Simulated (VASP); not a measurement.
# ZnSnSb2 (P-4m2) in VASP: notebook

The runs below take ZnSnSb2 through single point, with PBEsol.

All numbers are computed with VASP 6.6.1; they aren't measurements. Logs are shortened: lines on timing, memory, paths and dates and some standing lists are left out, and cuts for length are marked.

## Step 1: The cell of the first run

It takes space group P-4m2 (No. 115, tetragonal). Conventional cell: a = 4.486 Å, b = 4.486 Å, c = 6.276 Å, α = 90.00°, β = 90.00°, γ = 90.00°. Zn (site symmetry -4m2) has 4 Sb at 2.64 Å within 3.5 Å. Within 3.7 Å of Sn (site symmetry -4m2) lie 4 Sb at 2.84 Å. Sb (site symmetry 2mm) has 2 Zn at 2.64 Å and 2 Sn at 2.84 Å within 3.5 Å.

## Step 2: Single point, PBEsol

INCAR

```
ALGO     = Normal         # electronic algorithm
EDIFF    = 1E-6           # SCF threshold, eV
ENCUT    = 520            # plane-wave cutoff, eV
GGA      = PS             # functional
ISIF     = 2              # what is computed and relaxed
ISMEAR   = 0              # smearing method
LASPH    = True           # aspherical terms in the spheres
LCHARG   = False          # write CHGCAR
LREAL    = False          # projectors in reciprocal space
LWAVE    = False          # write WAVECAR
NBANDS   = 26             # bands
NELM     = 60             # most SCF steps
PREC     = Accurate       # precision mode
SIGMA    = 0.1            # smearing width, eV
```

KPOINTS

```
k-points
0
Gamma
  4 4 4
```

POSCAR

```
ZnSnSb2
1.0
    4.4856440300      0.0000000000      0.0000000000
    0.0000000000      4.4856440300      0.0000000000
    0.0000000000      0.0000000000      6.2755422500
Zn Sn Sb
1 1 2
Direct
    0.0000000000      0.0000000000      0.0000000000
    0.5000000000      0.5000000000      0.5000000000
    0.0000000000      0.5000000000      0.2224034200
    0.5000000000      0.0000000000      0.7775965800
```

Potentials or basis: VASP PAW PBE potentials, release 64 (Zn, Sn_d, Sb).

Run with:

```console
$ cat potpaw_PBE.64/Zn/POTCAR potpaw_PBE.64/Sn_d/POTCAR potpaw_PBE.64/Sb/POTCAR > POTCAR
$ mpirun -np 1 vasp_std > vasp.out
```

OUTCAR:

```text
EDIFF = 1E-6
   ENCUT = 520
   GGA = PS
   ISIF = 2
   ISMEAR = 0
   LASPH = True
   LREAL = False
   NELM = 60
   PREC = Accurate

 ion  position               nearest neighbor table
   1  0.000  0.000  0.000-   3 2.64   4 2.64   3 2.64   4 2.64
   2  0.500  0.500  0.500-   3 2.84   4 2.84   4 2.84   3 2.84
   3  0.000  0.500  0.222-   1 2.64   1 2.64   2 2.84   2 2.84
   4  0.500  0.000  0.778-   1 2.64   1 2.64   2 2.84   2 2.84

  LATTYP: Found a simple tetragonal cell.
 ALAT       =     4.4856440300
 C/A-ratio  =     1.3990281458

  Lattice vectors:

 A1 = (   4.4856440300,   0.0000000000,   0.0000000000)
 A2 = (   0.0000000000,   4.4856440300,   0.0000000000)
 A3 = (   0.0000000000,   0.0000000000,   6.2755422500)

Analysis of symmetry for initial positions (statically):
=====================================================================
 Subroutine PRICEL returns:
 Original cell was already a primitive cell.

 Routine SETGRP: Setting up the symmetry group for a
 simple tetragonal supercell.

 Subroutine GETGRP returns: Found  8 space group operations
 (whereof  8 operations were pure point group operations)
 out of a pool of 16 trial point group operations.

The static configuration has the point symmetry D_2d.

Analysis of symmetry for dynamics (positions and initial velocities):
=====================================================================
 Subroutine PRICEL returns:
 Original cell was already a primitive cell.

 Routine SETGRP: Setting up the symmetry group for a
 simple tetragonal supercell.

 Subroutine GETGRP returns: Found  8 space group operations
 (whereof  8 operations were pure point group operations)
 out of a pool of 16 trial point group operations.

The dynamic configuration has the point symmetry D_2d.

 Subroutine INISYM returns: Found  8 space group operations
 (whereof  8 operations are pure point group operations),
 and found     1 'primitive' translations

----------------------------------------------------------------------------------------

                                     Primitive cell

  volume of cell :     126.2702

  direct lattice vectors                    reciprocal lattice vectors
     4.485644030  0.000000000  0.000000000     0.222933428  0.000000000  0.000000000
     0.000000000  4.485644030  0.000000000     0.000000000  0.222933428  0.000000000
     0.000000000  0.000000000  6.275542250     0.000000000  0.000000000  0.159348780

  length of vectors
     4.485644030  4.485644030  6.275542250     0.222933428  0.222933428  0.159348780

  position of ions in fractional coordinates (direct lattice)
     0.000000000  0.000000000  0.000000000
     0.500000000  0.500000000  0.500000000
     0.000000000  0.500000000  0.222403420
     0.500000000  0.000000000  0.777596580

  ion indices of the primitive-cell ions
   primitive index   ion index
                 1           1
                 2           2
                 3           3
                 4           4

----------------------------------------------------------------------------------------

 KPOINTS: k-points

Automatic generation of k-mesh.
 Grid dimensions read from file:
 generate k-points for:    4    4    4

 Generating k-lattice:

  Cartesian coordinates                     Fractional coordinates (reciprocal lattice)
     0.055733357  0.000000000  0.000000000     0.250000000  0.000000000  0.000000000
     0.000000000  0.055733357  0.000000000     0.000000000  0.250000000  0.000000000
     0.000000000  0.000000000  0.039837195     0.000000000  0.000000000  0.250000000

  Length of vectors
     0.055733357  0.055733357  0.039837195

  Shift w.r.t. Gamma in fractional coordinates (k-lattice)
     0.000000000  0.000000000  0.000000000

 Subroutine IBZKPT returns following result:
 ===========================================

 Found     18 irreducible k-points:

 Following reciprocal coordinates:
            Coordinates               Weight
  0.000000  0.000000  0.000000      1.000000
  0.250000  0.000000  0.000000      4.000000
  0.500000  0.000000  0.000000      2.000000
  0.250000  0.250000  0.000000      4.000000
  0.500000  0.250000  0.000000      4.000000
  0.500000  0.500000  0.000000      1.000000
[... 10 lines left out ...]
  0.500000  0.250000  0.500000      4.000000
  0.500000  0.500000  0.500000      1.000000
   k-points           NKPTS =     18   k-points in BZ     NKDIM =     18   number of bands    NBANDS=     26
   number of dos      NEDOS =    301   number of ions     NIONS =      4
   total plane-waves  NPLWV =  62208
   dimension x,y,z NGX =    36 NGY =   36 NGZ =   48
   dimension x,y,z NGXF=    72 NGYF=   72 NGZF=   96
   ions per type =               1   1   2
   NGX,Y,Z   is equivalent  to a cutoff of  13.34, 13.34, 12.72 a.u.
   NGXF,Y,Z  is equivalent  to a cutoff of  26.68, 26.68, 25.43 a.u.
 SYSTEM =  unknown system
   PREC   = accura    normal or accurate (medium, high low for compatibility)
   ISTART =      0    job   : 0-new  1-cont  2-samecut
   ICHARG =      2    charge: 1-file 2-atom 10-const
   ISPIN  =      1    spin polarized calculation?
   LNONCOLLINEAR =      F non collinear calculations
   LSORBIT =      F    spin-orbit coupling
   LASPH  =      T    aspherical Exc in radial PAW
   ENCUT  =  520.0 eV  38.22 Ry    6.18 a.u.   8.34  8.34 11.67*2*pi/ulx,y,z
   NELM   =     60;   NELMIN=  2; NELMDL= -5     # of ELM steps
   EDIFF  = 0.1E-05   stopping-criterion for ELM
   LREAL  =      F    real-space projection
   EDIFFG = 0.1E-04   stopping-criterion for IOM
   NSW    =      0    number of steps for IOM
   IBRION =     -1    ionic relax: 0-MD 1-quasi-New 2-CG
   NFREE  =      0    steps in history (QN), initial steepest desc. (CG)
   ISIF   =      2    stress and relaxation
   ISYM   =      2    0-nonsym 1-usesym 2-fastsym
   POTIM  = 0.5000    time-step for ionic-motion
   TEBEG  =    0.0;   TEEND  =   0.0 temperature during run
   PSTRESS=    0.0 pullay stress
   NELECT =      36.0000    total number of electrons
   NUPDOWN=      -1.0000    fix difference up-down
   EMIN   =  10.00;   EMAX   =-10.00  energy-range for DOS
   EFERMI =   0.00;   METHOD = LEGACY
   ISMEAR =     0;   SIGMA  =   0.10  broadening in eV -4-tet -1-fermi 0-gaus
   EFERMI_NEDOS =   21; number of points for ismear=-14 and -15
   IALGO  =     38    algorithm
   IMIX   =      4    mixing-type and parameters
     AMIX     =   0.40;   BMIX     =  1.00
     AMIX_MAG =   1.60;   BMIX_MAG =  1.00
  volume/ion in A,a.u.               =      31.57       213.03
  Fermi-wavevector in a.u.,A,eV,Ry     =   1.077479  2.036140 15.795826  1.160960
  Thomas-Fermi vector in A             =   2.213392
   LORBIT       =      0    0 simple, 1 ext, 2 COOP (PROOUT), +10 PAW based schemes
   GGA     = PS    functional components
   LHFCALC =     F    Hartree Fock is set to
   AEXX    =    0.0000 exact exchange contribution
   IVDW    =     0    specifies the selected vdW correction
   LEPSILON=     F    determine dielectric tensor
   LRPA    =     F    only Hartree local field effects (RPA)
 non-spin polarized calculation
 Gauss-broadening in eV      SIGMA  =   0.10
  energy-cutoff  :      520.00
  volume of cell :      126.27
 maximum number of plane-waves:      3417
 NGX is ok and might be reduce to    36
   NGX = 17   NGY = 17   NGZ = 23

 number of electron      36.0000014 magnetization

 Free energy of the ion-electron system (eV)
  ---------------------------------------------------
  ext. energy  EPLUGINS =         0.00000000
  ---------------------------------------------------
  free energy    TOTEN  =       -14.89972563 eV

  energy without entropy =      -14.89664776  energy(sigma->0) =      -14.89818670

 E-fermi :   4.3159     XC(G=0):  -9.0047

 val. band max:        4.2629735937   @ k =   0.2500   0.0000   0.0000
 cond. band min:       4.5367233867   @ k =   0.5000   0.5000   0.0000
 fundamental gap:      0.2737497930
 Fermi energy:         4.3159333106

 k-point     1 :       0.0000    0.0000    0.0000
  band No.  band energies     occupation
      1     -17.1404      2.00000
      2     -17.1371      2.00000
      3     -17.1371      2.00000
      4     -17.1160      2.00000
      5     -17.0991      2.00000
      6      -6.7315      2.00000
[... 18 lines left out ...]
     25       9.9795      0.00000
     26      12.4601      0.00000

 k-point     2 :       0.2500    0.0000    0.0000
  band No.  band energies     occupation
      1     -17.1426      2.00000
      2     -17.1369      2.00000
      3     -17.1342      2.00000
      4     -17.1148      2.00000
      5     -17.1002      2.00000
      6      -6.3797      2.00000
[... 18 lines left out ...]
     25      10.7853      0.00000
     26      11.1377      0.00000

 k-point     3 :       0.5000    0.0000    0.0000
  band No.  band energies     occupation
      1     -17.1456      2.00000
      2     -17.1367      2.00000
      3     -17.1310      2.00000
      4     -17.1131      2.00000
      5     -17.1013      2.00000
      6      -5.7186      2.00000
[... 18 lines left out ...]
     25       9.9031      0.00000
     26       9.9032      0.00000

 k-point     4 :       0.2500    0.2500    0.0000
  band No.  band energies     occupation
      1     -17.1426      2.00000
      2     -17.1412      2.00000
      3     -17.1285      2.00000
      4     -17.1141      2.00000
      5     -17.1014      2.00000
      6      -6.0268      2.00000
[... 18 lines left out ...]
     25       9.9623      0.00000
     26      10.1507      0.00000
[... 322 lines left out ...]
      1     -17.1426      2.00000
      2     -17.1412      2.00000
      3     -17.1285      2.00000
      4     -17.1140      2.00000
      5     -17.1014      2.00000
      6      -5.6528      2.00000
[... 18 lines left out ...]
     25       9.6623      0.00000
     26       9.7909      0.00000

 k-point    17 :       0.5000    0.2500    0.5000
  band No.  band energies     occupation
      1     -17.1455      2.00000
      2     -17.1415      2.00000
      3     -17.1245      2.00000
      4     -17.1128      2.00000
      5     -17.1026      2.00000
      6      -5.2800      2.00000
[... 18 lines left out ...]
     25      10.4696      0.00000
     26      11.1442      0.00000

 k-point    18 :       0.5000    0.5000    0.5000
  band No.  band energies     occupation
      1     -17.1452      2.00000
      2     -17.1452      2.00000
      3     -17.1194      2.00000
      4     -17.1122      2.00000
      5     -17.1038      2.00000
      6      -4.7236      2.00000
[... 18 lines left out ...]
     25       9.3186      0.00000
     26       9.7208      0.00000

------------------------ aborting loop because EDIFF is reached ----------------------------------------

  FORCE on cell =-STRESS in cart. coord.  units (eV):
  Direction    XX          YY          ZZ          XY          YZ          ZX
  --------------------------------------------------------------------------------------
  -------------------------------------------------------------------------------------
  Total       -0.2175064     -0.2175064     -0.6496196      0.0000000      0.0000000      0.0000000
  in kB       -2.7598264     -2.7598264     -8.2426879      0.0000000      0.0000000      0.0000000
  external PRESSURE =      -4.5874469 kB  Pullay stress =       0.0000000 kB

 VOLUME and BASIS-vectors are now :
 -----------------------------------------------------------------------------
  energy-cutoff  :      520.00
  volume of cell :      126.27
      direct lattice vectors                 reciprocal lattice vectors
     4.485644030  0.000000000  0.000000000     0.222933428  0.000000000  0.000000000
     0.000000000  4.485644030  0.000000000     0.000000000  0.222933428  0.000000000
     0.000000000  0.000000000  6.275542250     0.000000000  0.000000000  0.159348780

 POSITION                                       TOTAL-FORCE (eV/Angst)
 -----------------------------------------------------------------------------------
      0.00000      0.00000      0.00000        -0.000000      0.000000      0.000000
      2.24282      2.24282      3.13777         0.000000     -0.000000      0.000000
      0.00000      2.24282      1.39570        -0.000000      0.000000     -0.076795
      2.24282      0.00000      4.87984        -0.000000      0.000000      0.076795
 -----------------------------------------------------------------------------------
    total drift:                                0.000000      0.000000      0.000000

  FREE ENERGIE OF THE ION-ELECTRON SYSTEM (eV)
  ---------------------------------------------------
  free  energy   TOTEN  =       -14.8997256330 eV

  energy  without entropy=      -14.8966477574  energy(sigma->0) =      -14.89818670
```

Wall time 29 s (1 thread of Intel Xeon 6975P-C (Granite Rapids), shared host); peak memory 0.26 GiB.

Results:

```yaml
Free_energy: -14.8997 eV
Pressure: -0.5 GPa
Largest_force: 0.077 eV/Å
Band_gap_on_the_k_mesh: zero (bands 18 and 19 overlap by 0.42 eV)
```

Forces in eV/Å, atoms in the order of the input:
```
Zn   0.000  0.000  0.000
Sn   0.000  0.000  0.000
Sb   0.000  0.000 -0.077
Sb   0.000  0.000  0.077
```

Levels at points of the mesh, in eV from the Fermi level:
```csv
k point,band 16,band 17,band 18,band 19,band 20,band 21
"(0.00, 0.00, 0.00)",-0.24,-0.10,0.22,0.22,1.37,1.58
"(0.50, 0.00, 0.00)",-2.59,-1.46,-0.61,1.42,2.76,3.61
"(0.50, 0.50, 0.00)",-2.35,-2.35,-1.53,0.22,1.20,1.20
"(0.00, 0.00, 0.50)",-1.76,-1.16,-1.16,1.10,1.31,2.82
"(0.50, 0.00, 0.50)",-1.33,-0.59,-0.55,-0.20,1.34,2.97
"(0.50, 0.50, 0.50)",-2.90,-2.90,-2.25,2.65,3.60,3.60
```

Caveat: semilocal functionals underestimate gaps, and a narrow one can read as zero; the PAW data sets were made with another functional, which shifts forces and pressure a little; spin-orbit coupling is left out, which moves the levels of the heavy elements.

## Step 3: Single point, PBEsol

INCAR

```
PREC = Accurate
ENCUT = 520
EDIFF = 1E-7
ISMEAR = 0
SIGMA = 0.1
LREAL = F
LASPH = T
NELM = 60
ALGO = Normal
ISIF = 2
LWAVE = F
LCHARG = T
GGA = PS
LELF = T
LVHAR = T
NBANDS = 26
```

KPOINTS

```
Automatic mesh
0
Gamma
  10 10 8
```

POSCAR is that of step 2.

Potentials or basis: VASP PAW PBE potentials, release 64 (Zn, Sn_d, Sb).

Run with:

```console
$ cat potpaw_PBE.64/Zn/POTCAR potpaw_PBE.64/Sn_d/POTCAR potpaw_PBE.64/Sb/POTCAR > POTCAR
$ mpirun -np 1 vasp_std > vasp.out
```

It took 2.4 min on 1 thread of Intel Xeon 6975P-C (Granite Rapids), shared host; peak memory 0.5 GiB.

The run converged. Its results:

* Free energy: -14.9937 eV
* Pressure: -0.7 GPa
* Largest force: 0.084 eV/Å
* Band gap on the k mesh: zero (bands 18 and 19 overlap by 0.43 eV)

Forces on the atoms (eV/Å):
```
Zn   0.000  0.000  0.000
Sn   0.000  0.000  0.000
Sb   0.000  0.000 -0.084
Sb   0.000  0.000  0.084
```

Levels at points of the mesh, in eV from the Fermi level:
```csv
k point,band 15,band 16,band 17,band 18,band 19,band 20,band 21,band 22
"(0.00, 0.00, 0.00)",-2.55,-0.39,-0.24,0.07,0.07,1.21,1.44,2.52
"(0.50, 0.00, 0.00)",-3.34,-2.74,-1.62,-0.75,1.26,2.63,3.46,3.52
"(0.50, 0.50, 0.00)",-3.05,-2.50,-2.50,-1.67,0.07,1.05,1.05,2.05
"(0.00, 0.00, 0.50)",-1.92,-1.92,-1.30,-1.30,0.94,1.16,2.68,3.06
"(0.50, 0.00, 0.50)",-1.55,-1.49,-0.74,-0.69,-0.35,1.20,2.81,3.35
"(0.50, 0.50, 0.50)",-3.72,-3.05,-3.05,-2.39,2.50,3.45,3.45,4.02
```

Caveat: semilocal functionals underestimate gaps, and a narrow one can read as zero; the PAW data sets were made with another functional, which shifts forces and pressure a little; spin-orbit coupling is left out, which moves the levels of the heavy elements.

(Continued in part 2 of 2.)

The gap in the log of VASP goes by the Fermi energy; the results here count the filled bands.